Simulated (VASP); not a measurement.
# NbPd3: the relaxed cell at several levels

Which functional gives the lattice of NbPd3 as experiment finds it, and is a dearer one worth its cost? The levels: PBEsol, LDA, PBE, r2SCAN and PBEsol + D3(BJ). The start is a cell from a database of measured crystal structures.

Program: VASP 6.6.1. Level of theory: PBEsol; plane waves and PAW (Nb_sv, Pd), in the first sound run; inputs show where later runs differ. Results are calculated unless marked as measured.

## (1) The starting structure

Before any relaxation, the start is as follows. The structure is tetragonal, space group I4/mmm (No. 139). Conventional cell: a = 3.895 Å, b = 3.895 Å, c = 7.913 Å, α = 90.00°, β = 90.00°, γ = 90.00°. Nb has 12 Pd at 2.75 to 2.78 Å nearest. Nearest to Pd lie 8 Pd at 2.75 to 2.78 Å and 4 Nb at 2.78 Å. Nearest to Pd lie 4 Nb at 2.75 Å and 8 Pd at 2.78 Å. Farther neighbours are not listed.

## (2) Relaxation with PBEsol

Properties are meant for the cell that this level of theory prefers, so cell and atoms are relaxed first (ISIF = 3) until forces and stress are small; EDIFFG sets the threshold. PBEsol restores the gradient expansion of exchange and is tuned for the cells of solids.

Input file INCAR:

```
SYSTEM = NbPd3
PREC = Accurate
ENCUT = 520
EDIFF = 1E-06
NELM = 100
ISMEAR = -1
SIGMA = 0.05
LREAL = .FALSE.
ALGO = Normal
GGA = PS
NBANDS = 27
LASPH = .TRUE.
LORBIT = 11
LWAVE = .FALSE.
LCHARG = .FALSE.
KPAR = 2
IBRION = 2
NSW = 60
ISIF = 3
EDIFFG = -0.01
```

Input file POSCAR:

```
NbPd3
1.0
   -1.9475000000      1.9475000000      3.9565000000
    1.9475000000     -1.9475000000      3.9565000000
    1.9475000000      1.9475000000     -3.9565000000
Nb Pd
1 3
Direct
    0.0000000000      0.0000000000      0.0000000000
    0.7500000000      0.2500000000      0.5000000000
    0.2500000000      0.7500000000      0.5000000000
    0.5000000000      0.5000000000      0.0000000000
```

Input file KPOINTS:

```
Automatic mesh
0
Gamma
10 10 10
0 0 0
```

Potentials, in the order of the species: Nb_sv and Pd (PBE family, release 64).

On the command line:

```bash
$ mpirun -np 2 vasp_std
```

The log of the run:

```text
[banner, memory and clock lines left out]
running    2 mpi-ranks, on    1 nodes
 distrk:  each k-point on    1 cores,    2 groups
 distr:  one band on    1 cores,    1 groups

 POSCAR found type information on POSCAR NbPd
 POSCAR found :  2 types and       4 ions
|                                                                             |
|               ----> ADVICE to this user running VASP <----                  |
|                                                                             |
|     You enforced a specific xc type in the INCAR file but a different       |
|     [... a line on the potential file left out ...]
|     I HOPE YOU KNOW WHAT YOU ARE DOING!                                     |
|                                                                             |

 LDA part: xc-table for (Slater+PW92), standard interpolation
 POSCAR, INCAR and KPOINTS ok, starting setup
 FFT: planning ... GRIDC
 FFT: planning ... GRID_SOFT
 FFT: planning ... GRID
 WAVECAR not read
 entering main loop
       N       E                     dE             d eps       ncg     rms          rms(c)
DAV:   1     0.366089884895E+03    0.36609E+03   -0.22595E+04  5508   0.160E+03
DAV:   2    -0.156143788117E+02   -0.38170E+03   -0.37183E+03  6318   0.465E+02
DAV:   3    -0.321445956870E+02   -0.16530E+02   -0.15998E+02  7918   0.878E+01
DAV:   4    -0.330349953343E+02   -0.89040E+00   -0.88408E+00  8109   0.185E+01
DAV:   5    -0.330624850381E+02   -0.27490E-01   -0.27465E-01  7945   0.297E+00    0.157E+01
DAV:   6    -0.309070479211E+02    0.21554E+01   -0.51237E+00  7528   0.178E+01    0.619E+00
DAV:   7    -0.307648791961E+02    0.14217E+00   -0.13039E+00  6496   0.824E+00    0.296E+00
DAV:   8    -0.307275554044E+02    0.37324E-01   -0.22383E-01  8414   0.421E+00    0.189E+00
DAV:   9    -0.307241146175E+02    0.34408E-02   -0.75216E-02  7899   0.232E+00    0.572E-01
DAV:  10    -0.307201846685E+02    0.39299E-02   -0.17175E-02  7641   0.131E+00    0.169E-01
DAV:  11    -0.307198216542E+02    0.36301E-03   -0.26408E-03  7797   0.519E-01    0.994E-02
DAV:  12    -0.307198277134E+02   -0.60592E-05   -0.22495E-04  6807   0.137E-01    0.197E-02
DAV:  13    -0.307198278414E+02   -0.12806E-06   -0.29321E-05  8036   0.362E-02    0.822E-03
DAV:  14    -0.307198275202E+02    0.32123E-06   -0.22919E-06  4325   0.144E-02
   1 F= -.30719828E+02 E0= -.30712377E+02  d E =-.307198E+02
 curvature:   0.00 expect dE= 0.000E+00 dE for cont linesearch  0.000E+00
 trial: gam= 0.00000 g(F)=  0.390E-48 g(S)=  0.598E-02 ort = 0.000E+00 (trialstep = 0.100E+01)
 search vector abs. value=  0.598E-02
 bond charge predicted
       N       E                     dE             d eps       ncg     rms          rms(c)
DAV:   1    -0.307821329956E+02   -0.62305E-01   -0.17513E+00  5552   0.119E+01    0.178E+00
DAV:   2    -0.307410487028E+02    0.41084E-01   -0.34463E-01  5998   0.466E+00    0.945E-01
DAV:   3    -0.307231264574E+02    0.17922E-01   -0.80983E-02  7462   0.264E+00    0.442E-01
DAV:   4    -0.307199419440E+02    0.31845E-02   -0.19013E-02  7284   0.959E-01    0.193E-01
DAV:   5    -0.307200377293E+02   -0.95785E-04   -0.19849E-03  7135   0.447E-01    0.134E-01
DAV:   6    -0.307200960575E+02   -0.58328E-04   -0.70625E-04  7894   0.256E-01    0.767E-02
DAV:   7    -0.307202239153E+02   -0.12786E-03   -0.40112E-04 10078   0.122E-01    0.386E-02
DAV:   8    -0.307202288526E+02   -0.49373E-05   -0.27569E-05  6227   0.430E-02    0.745E-03
DAV:   9    -0.307202294608E+02   -0.60827E-06   -0.43335E-06  6694   0.154E-02
   2 F= -.30720229E+02 E0= -.30712918E+02  d E =-.401941E-03
[...]
3 F= -.30721502E+02 E0= -.30714125E+02  d E =-.167472E-02
 curvature:  -0.26 expect dE=-0.582E-03 dE for cont linesearch -0.144E-05
 trial: gam= 0.40795 g(F)=  0.144E-47 g(S)=  0.226E-02 ort =-0.183E-03 (trialstep = 0.909E+00)
 search vector abs. value=  0.310E-02
 bond charge predicted
       N       E                     dE             d eps       ncg     rms          rms(c)
DAV:   1    -0.307299003352E+02   -0.83977E-02   -0.45811E-01  5514   0.519E+00    0.540E-01
DAV:   2    -0.307245948095E+02    0.53055E-02   -0.16892E-02  6353   0.110E+00    0.278E-01
DAV:   3    -0.307233164653E+02    0.12783E-02   -0.58484E-03  7971   0.648E-01    0.179E-01
DAV:   4    -0.307225354642E+02    0.78100E-03   -0.25272E-03  7123   0.383E-01    0.559E-02
DAV:   5    -0.307225298988E+02    0.55654E-05   -0.27295E-04  6866   0.148E-01    0.355E-02
DAV:   6    -0.307225217333E+02    0.81655E-05   -0.72462E-05  6226   0.900E-02    0.174E-02
DAV:   7    -0.307225214963E+02    0.23702E-06   -0.12923E-05  8907   0.313E-02    0.104E-02
DAV:   8    -0.307225209162E+02    0.58010E-06   -0.93127E-07  3169   0.862E-03
   4 F= -.30722521E+02 E0= -.30715170E+02  d E =-.101868E-02
 trial-energy change:   -0.001019  1 .order   -0.000972   -0.001984    0.000040
 step:   0.8927(harm=  0.8905)  dis= 0.00000  next Energy=   -30.722521 (dE=-0.102E-02)
 reached required accuracy - stopping structural energy minimisation
```

Elapsed: 5.7 min, on 2 MPI ranks of AMD EPYC 7R43, shared host; peak memory 0.56 GiB; 11 min of CPU time.

Lines that name or quote the potential files are left out of all logs, and their timing lines are given in words.

OUTCAR, selected parts (step 2):

```text
ion  position               nearest neighbor table
   1  0.000  0.000  0.000-   4 2.75   4 2.75   4 2.75   4 2.75   3 2.78   2 2.78   3 2.78   3 2.78
                             2 2.78   2 2.78   3 2.78   2 2.78
   2  0.750  0.250  0.500-   3 2.75   3 2.75   3 2.75   3 2.75   4 2.78   1 2.78   4 2.78   1 2.78
                             4 2.78   4 2.78   1 2.78   1 2.78
   3  0.250  0.750  0.500-   2 2.75   2 2.75   2 2.75   2 2.75   4 2.78   1 2.78   4 2.78   4 2.78
                             1 2.78   1 2.78   4 2.78   1 2.78
   4  0.500  0.500  0.000-   1 2.75   1 2.75   1 2.75   1 2.75   3 2.78   2 2.78   3 2.78   2 2.78
                             3 2.78   3 2.78   2 2.78   2 2.78

  LATTYP: Found a body centered tetragonal cell.
 ALAT       =     3.8950000000
 C/A-ratio  =     2.0315789474

 Subroutine GETGRP returns: Found 16 space group operations
 (whereof 16 operations were pure point group operations)

The static configuration has the point symmetry D_4h.

 Found    102 irreducible k-points:

   k-points           NKPTS =    102   k-points in BZ     NKDIM =    102   number of bands    NBANDS=     27

   dimension x,y,z NGX =    36 NGY =   36 NGZ =   36
   dimension x,y,z NGXF=    72 NGYF=   72 NGZF=   72

   ENCUT  =  520.0 eV  38.22 Ry    6.18 a.u.   8.96  8.96  8.96*2*pi/ulx,y,z

   NELECT =      43.0000    total number of electrons

 k-points in reciprocal lattice and weights: Automatic mesh
   0.00000000  0.00000000  0.00000000       0.001
   0.10000000  0.00000000 -0.00000000       0.008
   0.20000000  0.00000000 -0.00000000       0.008
   0.30000000  0.00000000 -0.00000000       0.008
   0.40000000  0.00000000  0.00000000       0.008
   0.50000000  0.00000000  0.00000000       0.004
   0.10000000  0.10000000 -0.00000000       0.008
   0.20000000  0.10000000 -0.00000000       0.016
   0.30000000  0.10000000 -0.00000000       0.016
[...]
-0.40000000 -0.40000000  0.40000000       0.002
   0.50000000  0.50000000  0.50000000       0.001

 average (electrostatic) potential at core
       1 -77.9866       2 -69.4727       3 -69.4727       4 -69.4356

 E-fermi :  11.4045

 k-point     1 :       0.0000    0.0000    0.0000
  band No.  band energies     occupation
    ...
     16       8.5677      2.00000
     17       9.0882      2.00000
     18       9.3097      2.00000
     19       9.9013      2.00000
     20      11.0304      1.99887
     21      12.0428      0.00001
     22      12.5117      0.00000
     23      12.7462      0.00000
     24      12.7462      0.00000
     25      13.9103      0.00000
    ...

 k-point     2 :       0.1000    0.0000   -0.0000
  band No.  band energies     occupation
    ...
     16       8.5751      2.00000
     17       9.1844      2.00000
     18       9.3140      2.00000
     19       9.8469      2.00000
     20      10.8933      1.99993
     21      11.8535      0.00025
     22      12.1353      0.00000
     23      12.3984      0.00000
     24      12.7726      0.00000
     25      14.0454      0.00000
    ...

 k-point     3 :       0.2000    0.0000   -0.0000
  band No.  band energies     occupation
    ...
     17       9.2165      2.00000
     18       9.3687      2.00000
     19       9.6940      2.00000
     20      10.5737      2.00000
     21      10.7636      1.99999
     22      11.9833      0.00002
     23      12.2914      0.00000
     24      12.7429      0.00000
     25      13.3876      0.00000
     26      15.4317      0.00000
    ...

  Total        0.0215217      0.0215217      0.0056946      0.0000000      0.0000000      0.0000000
  in kB        0.5767960      0.5767960      0.1526181      0.0000000      0.0000000      0.0000000
  external PRESSURE =       0.4354034 kB  Pullay stress =       0.0000000 kB

  energy-cutoff  :      520.00
  volume of cell :       59.78
      direct lattice vectors                 reciprocal lattice vectors
    -1.938071005  1.938071005  3.978932004     0.000000000  0.257988484  0.125661861
     1.938071005 -1.938071005  3.978932004     0.257988484  0.000000000  0.125661861
     1.938071005  1.938071005 -3.978932004     0.257988484  0.257988484  0.000000000

 POSITION                                       TOTAL-FORCE (eV/Angst)
 -----------------------------------------------------------------------------------
      1.93807      1.93807      3.97893         0.000000      0.000000     -0.000000
     -0.00000      1.93807      1.98947        -0.000000     -0.000000      0.000000
      1.93807     -0.00000      1.98947         0.000000      0.000000     -0.000000
      1.93807      1.93807      0.00000         0.000000      0.000000     -0.000000
 -----------------------------------------------------------------------------------
    total drift:                                0.000000      0.000000      0.000000

  FREE ENERGIE OF THE ION-ELECTRON SYSTEM (eV)
  ---------------------------------------------------
  free  energy   TOTEN  =       -30.7225209162 eV

  energy  without entropy=      -30.7078200157  energy(sigma->0) =      -30.71517047

 reached required accuracy - stopping structural energy minimisation

 total charge
# of ion       s       p       d       tot
------------------------------------------
    1        2.210   6.021   2.246  10.477
    2        0.544   0.609   8.478   9.631
    3        0.544   0.609   8.478   9.631
    4        0.574   0.557   8.522   9.653
--------------------------------------------------
tot          3.872   7.796  27.724  39.393

[... 3 further parts left out ...]
```

CONTCAR:

```
NbPd3
   1.00000000000000
    -1.9380710052006269    1.9380710052006269    3.9789320044834491
     1.9380710052006269   -1.9380710052006269    3.9789320044834491
     1.9380710052006269    1.9380710052006269   -3.9789320044834491
  Nb              Pd
     1     3
Direct
     1.0000000000000000    1.0000000000000000    1.0000000000000000
     0.7500000000000000    0.2500000000000000    0.5000000000000000
     0.2500000000000000    0.7500000000000000    0.5000000000000000
     0.5000000000000000    0.5000000000000000    1.0000000000000000
```

This run has no spin polarisation. Its electron count is odd, so without a moment it is a metal by construction. The PAW data sets were made with PBE, which is usual practice but a small mismatch for other functionals. The run keeps the 16 symmetry operations of its start, so it cannot find a distortion of lower symmetry.

The steps of the relaxation:

| step | energy less that of the first step (eV) | largest force (eV/Å) | pressure (GPa) | volume (Å³) |
| --- | --- | --- | --- | --- |
| 1 | 0.0000 | 0.0000 | -0.80 | 60.02 |
| 2 | -0.0004 | 0.0000 | 1.61 | 59.38 |
| 3 | -0.0017 | 0.0000 | 0.48 | 59.67 |
| 4 | -0.0027 | 0.0000 | 0.04 | 59.78 |

| conventional cell, symmetrised | before | after | change |
| --- | --- | --- | --- |
| a (Å) | 3.895 | 3.876 | -0.5 % |
| b (Å) | 3.895 | 3.876 | -0.5 % |
| c (Å) | 7.913 | 7.958 | +0.6 % |
| volume (Å³/atom) | 15.01 | 14.95 | -0.4 % |

Final coordinates:

```xyz
4
Lattice="-1.9381 1.9381 3.9789 1.9381 -1.9381 3.9789 1.9381 1.9381 -3.9789" Properties=species:S:1:pos:R:3 pbc="T T T"
Nb    0.0000    0.0000    0.0000
Pd    0.0000    1.9381    1.9895
Pd    1.9381    0.0000    1.9895
Pd    0.0000    0.0000    3.9789
```

Numbers from this step:

```
electrons                       : 43
bands                           : 27
irreducible k-points            : 102
symmetry operations             : 16
free energy (TOTEN)             : -30.72 eV
energy at zero smearing         : -30.72 eV
Fermi energy                    : 11.40 eV
pressure                        : 0.04354 GPa
metallic                        : yes
SCF cycles over all ionic steps : 40
```

It ends with forces that vanish by symmetry and a pressure of 0.04 GPa. The volume lies -0.4 % from that of the database's start, which holds the thermal and zero-point expansion of its experiment. The conventional cell has a = 3.876 and c = 7.958 Å.

(Continued in part 2 of 3.)

[Lines on the potential files, build, host, timing and source positions are cut from VASP's logs without a mark.]

[Logs are printed without paths, hosts, clocks, repeated set-up lines and the standing remarks that a program may print on its own settings, such as how far it seeks lower states.]

[Hosts, paths, dates, database ids (printed as entryN), source tags and the programs' standing remarks are cut or masked in the printed files.]

[A measured line is paired with the nearest computed mode of its activity, which favours agreement.]

[In band tables of VASP the shares of atoms and orbitals are scaled to a sum of 1 inside the atoms' spheres.]
